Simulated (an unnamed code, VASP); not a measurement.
## GaP: VASP beside the unnamed code

Wanted: the spread between two codes on one cell, functional and k mesh. The cell is taken from a series of runs on this material, whose earlier steps may have relaxed, scaled, displaced or heated it; both programs get it as it stands.

Calculated with the unnamed code; plane waves, with VASP 6.6.1 beside it; PBE0.

### 1. The structure

Symmetry: P6_3mc, No. 186, hexagonal system. The conventional cell has a = 3.842 Å, b = 3.842 Å, c = 6.333 Å, α = 90.00°, β = 90.00°, γ = 120.00°. Nearest to Ga lie 4 P at 2.36 to 2.37 Å. Nearest to P lie 4 Ga at 2.36 to 2.37 Å. Farther neighbours are not listed.

Structure file:

```cif
data_structure
_symmetry_space_group_name_H-M 'P6_3mc'
_symmetry_Int_Tables_number 186
_cell_length_a 3.8417
_cell_length_b 3.8417
_cell_length_c 6.3329
_cell_angle_alpha 90.000
_cell_angle_beta 90.000
_cell_angle_gamma 120.000
_cell_volume 80.94
loop_
_atom_site_label
_atom_site_type_symbol
_atom_site_symmetry_multiplicity
_atom_site_Wyckoff_symbol
_atom_site_fract_x
_atom_site_fract_y
_atom_site_fract_z
_atom_site_occupancy
Ga1 Ga 2 b 0.66667 0.33333 0.50005 1
P1 P 2 b 0.66667 0.33333 0.87395 1
```

### 2. VASP: single point, PBE0

With cell and atoms fixed, the geometry can't cause a difference; cores, projectors, grids and the points listed under the comparison can.

Lines of VASP's logs that name or quote its potential files are left out.

The run reads the wave functions of an earlier VASP run, which isn't shown here.

INCAR reads:

```
SYSTEM = GaP
PREC = Accurate
ENCUT = 400
EDIFF = 1E-06
NELM = 100
ISMEAR = 0
SIGMA = 0.01
LREAL = .FALSE.
ALGO = Normal
LHFCALC = .TRUE.
AEXX = 0.25
GGA = PE
LASPH = .TRUE.
NBANDS = 24
PRECFOCK = Fast
LORBIT = 11
LWAVE = .FALSE.
LCHARG = .FALSE.
KPAR = 8
ISIF = 2
```

POSCAR reads:

```
GaP
1.0
    3.8417188846      0.0000000000      0.0000000000
   -1.9208594423      3.3270261483      0.0000000000
    0.0000000000      0.0000000000      6.3329327300
Ga P
2 2
Direct
    0.6666666700      0.3333333300      0.5000544900
    0.3333333300      0.6666666700      0.0000544900
    0.6666666700      0.3333333300      0.8739455100
    0.3333333300      0.6666666700      0.3739455100
```

KPOINTS reads:

```
Automatic mesh
0
Gamma
6 6 2
0 0 0
```

The projector-augmented-wave data sets are Ga_d and P (PBE family, release 64).

Launch:

```
mpirun -np 8 vasp_std
```

Numbers of over 12 decimals in the logs are rounded to 6 here.

Log:

```text
[banner, memory and clock lines left out]
running    8 mpi-ranks, on    1 nodes
 distrk:  each k-point on    1 cores,    8 groups
 distr:  one band on    1 cores,    1 groups

 POSCAR found type information on POSCAR GaP
 POSCAR found :  2 types and       4 ions
|                                                                             |
|           W    W    AA    RRRRR   N    N  II  N    N   GGGG   !!!           |
|           W    W   A  A   R    R  NN   N  II  NN   N  G    G  !!!           |
|           W    W  A    A  R    R  N N  N  II  N N  N  G       !!!           |
|           W WW W  AAAAAA  RRRRR   N  N N  II  N  N N  G  GGG   !            |
|           WW  WW  A    A  R   R   N   NN  II  N   NN  G    G                |
|           W    W  A    A  R    R  N    N  II  N    N   GGGG   !!!           |
|                                                                             |
|     For optimal performance we recommend to set                             |
|       NCORE = 2 up to number-of-cores-per-socket                            |
|     NCORE specifies how many cores store one orbital (NPAR=cpu/NCORE).      |
|     This setting can greatly improve the performance of VASP for DFT.       |
|     The default, NCORE=1 might be grossly inefficient on modern             |
|     multi-core architectures or massively parallel machines. Do your        |
|     Unfortunately you need to use the default for GW and RPA                |
|     calculations (for HF NCORE is supported but not extensively tested      |
|     yet).                                                                   |
|                                                                             |

 LDA part: xc-table for (Slater+PW92), standard interpolation
 found WAVECAR, reading the header
 POSCAR, INCAR and KPOINTS ok, starting setup
 FFT: planning ... GRIDC
 FFT: planning ... GRID_SOFT
 FFT: planning ... GRID
 reading WAVECAR
 the WAVECAR file was read successfully
 initial charge from wavefunction
 entering main loop
       N       E                     dE             d eps       ncg     rms          rms(c)
DAV:   1    -0.233642248507E+02   -0.23364E+02   -0.11605E+00   928   0.200E+01    0.141E+00
DAV:   2    -0.233692071832E+02   -0.49823E-02   -0.16906E-01   920   0.479E+00    0.154E+00
DAV:   3    -0.233671251295E+02    0.20821E-02   -0.17671E-02   976   0.174E+00    0.105E+00
DAV:   4    -0.233666736422E+02    0.45149E-03   -0.28744E-03   960   0.524E-01    0.611E-01
DAV:   5    -0.233664665270E+02    0.20712E-03   -0.25034E-04   832   0.121E-01    0.351E-01
DAV:   6    -0.233664037675E+02    0.62760E-04   -0.60447E-05   824   0.526E-02    0.202E-01
DAV:   7    -0.233663809271E+02    0.22840E-04   -0.10797E-05   720   0.243E-02    0.115E-01
DAV:   8    -0.233663715980E+02    0.93291E-05   -0.29854E-06   672   0.138E-02    0.631E-02
DAV:   9    -0.233663679088E+02    0.36893E-05   -0.11278E-06   504   0.781E-03    0.348E-02
DAV:  10    -0.233663664407E+02    0.14680E-05   -0.54773E-07   456   0.597E-03    0.181E-02
DAV:  11    -0.233663658227E+02    0.61806E-06   -0.22422E-07   440   0.401E-03
   1 F= -.23366366E+02 E0= -.23366366E+02  d E =-.387020E-21
```

OUTCAR, selected parts (step 2):

```text
ion  position               nearest neighbor table
   1  0.667  0.333  0.500-   4 2.36   4 2.36   4 2.36   3 2.37
   2  0.333  0.667  0.000-   3 2.36   3 2.36   3 2.36   4 2.37
   3  0.667  0.333  0.874-   2 2.36   2 2.36   2 2.36   1 2.37
   4  0.333  0.667  0.374-   1 2.36   1 2.36   1 2.36   2 2.37

  LATTYP: Found a hexagonal cell.
 ALAT       =     3.8417188846
 C/A-ratio  =     1.6484633364

 Subroutine GETGRP returns: Found 12 space group operations
 (whereof  6 operations were pure point group operations)

The static configuration has the point symmetry C_3v.
 The point group associated with its full space group is C_6v.

 Found     14 irreducible k-points:

   k-points           NKPTS =     14   k-points in BZ     NKDIM =     72   number of bands    NBANDS=     24

   dimension x,y,z NGX =    28 NGY =   28 NGZ =   42
   dimension x,y,z NGXF=    56 NGYF=   56 NGZF=   84

   ENCUT  =  400.0 eV  29.40 Ry    5.42 a.u.   6.26  6.26 10.33*2*pi/ulx,y,z

   NELECT =      36.0000    total number of electrons

 k-points in reciprocal lattice and weights: Automatic mesh
   0.00000000  0.00000000  0.00000000       0.014
   0.16666667  0.00000000  0.00000000       0.083
   0.33333333  0.00000000  0.00000000       0.083
   0.50000000  0.00000000  0.00000000       0.042
   0.16666667  0.16666667  0.00000000       0.083
   0.33333333  0.16666667  0.00000000       0.167
   0.33333333  0.33333333  0.00000000       0.028
   0.00000000  0.00000000  0.50000000       0.014
   0.16666667  0.00000000  0.50000000       0.083
[...]
0.33333333  0.16666667  0.50000000       0.167
   0.33333333  0.33333333  0.50000000       0.028

  exchange ACFDT corr.  =         0.00000000  see jH, gK, PRB 81, 115126

 average (electrostatic) potential at core
       1 -57.9670       2 -57.9670       3 -79.4303       4 -79.4303

 E-fermi :   4.0429

 k-point     1 :       0.0000    0.0000    0.0000
  band No.  band energies     occupation
    ...
     14       2.6095      2.00000
     15       2.6095      2.00000
     16       3.7645      2.00000
     17       3.9793      2.00000
     18       3.9793      2.00000
     19       6.8211      0.00000
     20       7.4585      0.00000
     21       9.1840      0.00000
     22       9.1840      0.00000
     23       9.6295      0.00000
    ...

 k-point     2 :       0.1667    0.0000    0.0000
  band No.  band energies     occupation
    ...
     14       0.7213      2.00000
     15       1.9720      2.00000
     16       2.0590      2.00000
     17       3.3606      2.00000
     18       3.5881      2.00000
     19       7.7073      0.00000
     20       8.4406      0.00000
     21       9.5368      0.00000
     22       9.8508      0.00000
     23      10.0675      0.00000
    ...

 k-point     3 :       0.3333    0.0000    0.0000
  band No.  band energies     occupation
    ...
     14      -0.9709      2.00000
     15      -0.6593      2.00000
     16       1.2601      2.00000
     17       2.2029      2.00000
     18       2.9172      2.00000
     19       7.1329      0.00000
     20       8.6281      0.00000
     21       9.5875      0.00000
     22      10.2983      0.00000
     23      10.6198      0.00000
    ...

  Total        0.0418195      0.0418195     -0.0359097      0.0000000      0.0000000      0.0000000
  in kB        0.8277561      0.8277561     -0.7107809      0.0000000      0.0000000      0.0000000
  external PRESSURE =       0.3149105 kB  Pullay stress =       0.0000000 kB

  energy-cutoff  :      400.00
  volume of cell :       80.94
      direct lattice vectors                 reciprocal lattice vectors
     3.841718885  0.000000000  0.000000000     0.260300150  0.150284361  0.000000000
    -1.920859442  3.327026148  0.000000000     0.000000000  0.300568723  0.000000000
     0.000000000  0.000000000  6.332932730     0.000000000  0.000000000  0.157904725

 POSITION                                       TOTAL-FORCE (eV/Angst)
 -----------------------------------------------------------------------------------
      1.92086      1.10901      3.16681         0.000000     -0.000000     -0.010074
     -0.00000      2.21802      0.00035        -0.000000      0.000000     -0.010074
      1.92086      1.10901      5.53464         0.000000     -0.000000      0.010074
     -0.00000      2.21802      2.36817        -0.000000     -0.000000      0.010074
 -----------------------------------------------------------------------------------
    total drift:                                0.000011      0.000001      0.000148

  FREE ENERGIE OF THE ION-ELECTRON SYSTEM (eV)
  ---------------------------------------------------
  free  energy   TOTEN  =       -23.3663658227 eV

  energy  without entropy=      -23.3663658227  energy(sigma->0) =      -23.36636582

 total charge
# of ion       s       p       d       tot
------------------------------------------
    1        0.823   0.849  10.029  11.701
    2        0.823   0.849  10.029  11.701
    3        1.011   1.550   0.000   2.562
    4        1.011   1.550   0.000   2.562
--------------------------------------------------
tot          3.668   4.799  20.059  28.525

[... 3 further parts left out ...]
```

The k-mesh is coarse for unscreened exact exchange, which converges slowly with it.

[end of part 1 of 2]

[Lines on the potential files, build, host, timing and source positions are cut from VASP's logs without a mark.]

[Logs are printed without paths, hosts, clocks, repeated set-up lines and the standing remarks that a program may print on its own settings, such as how far it seeks lower states.]

[Hosts, paths, dates, database ids (printed as entryN), source tags and the programs' standing remarks are cut or masked in the printed files.]

[VASP runs that did not converge can be left out without a line of their own.]
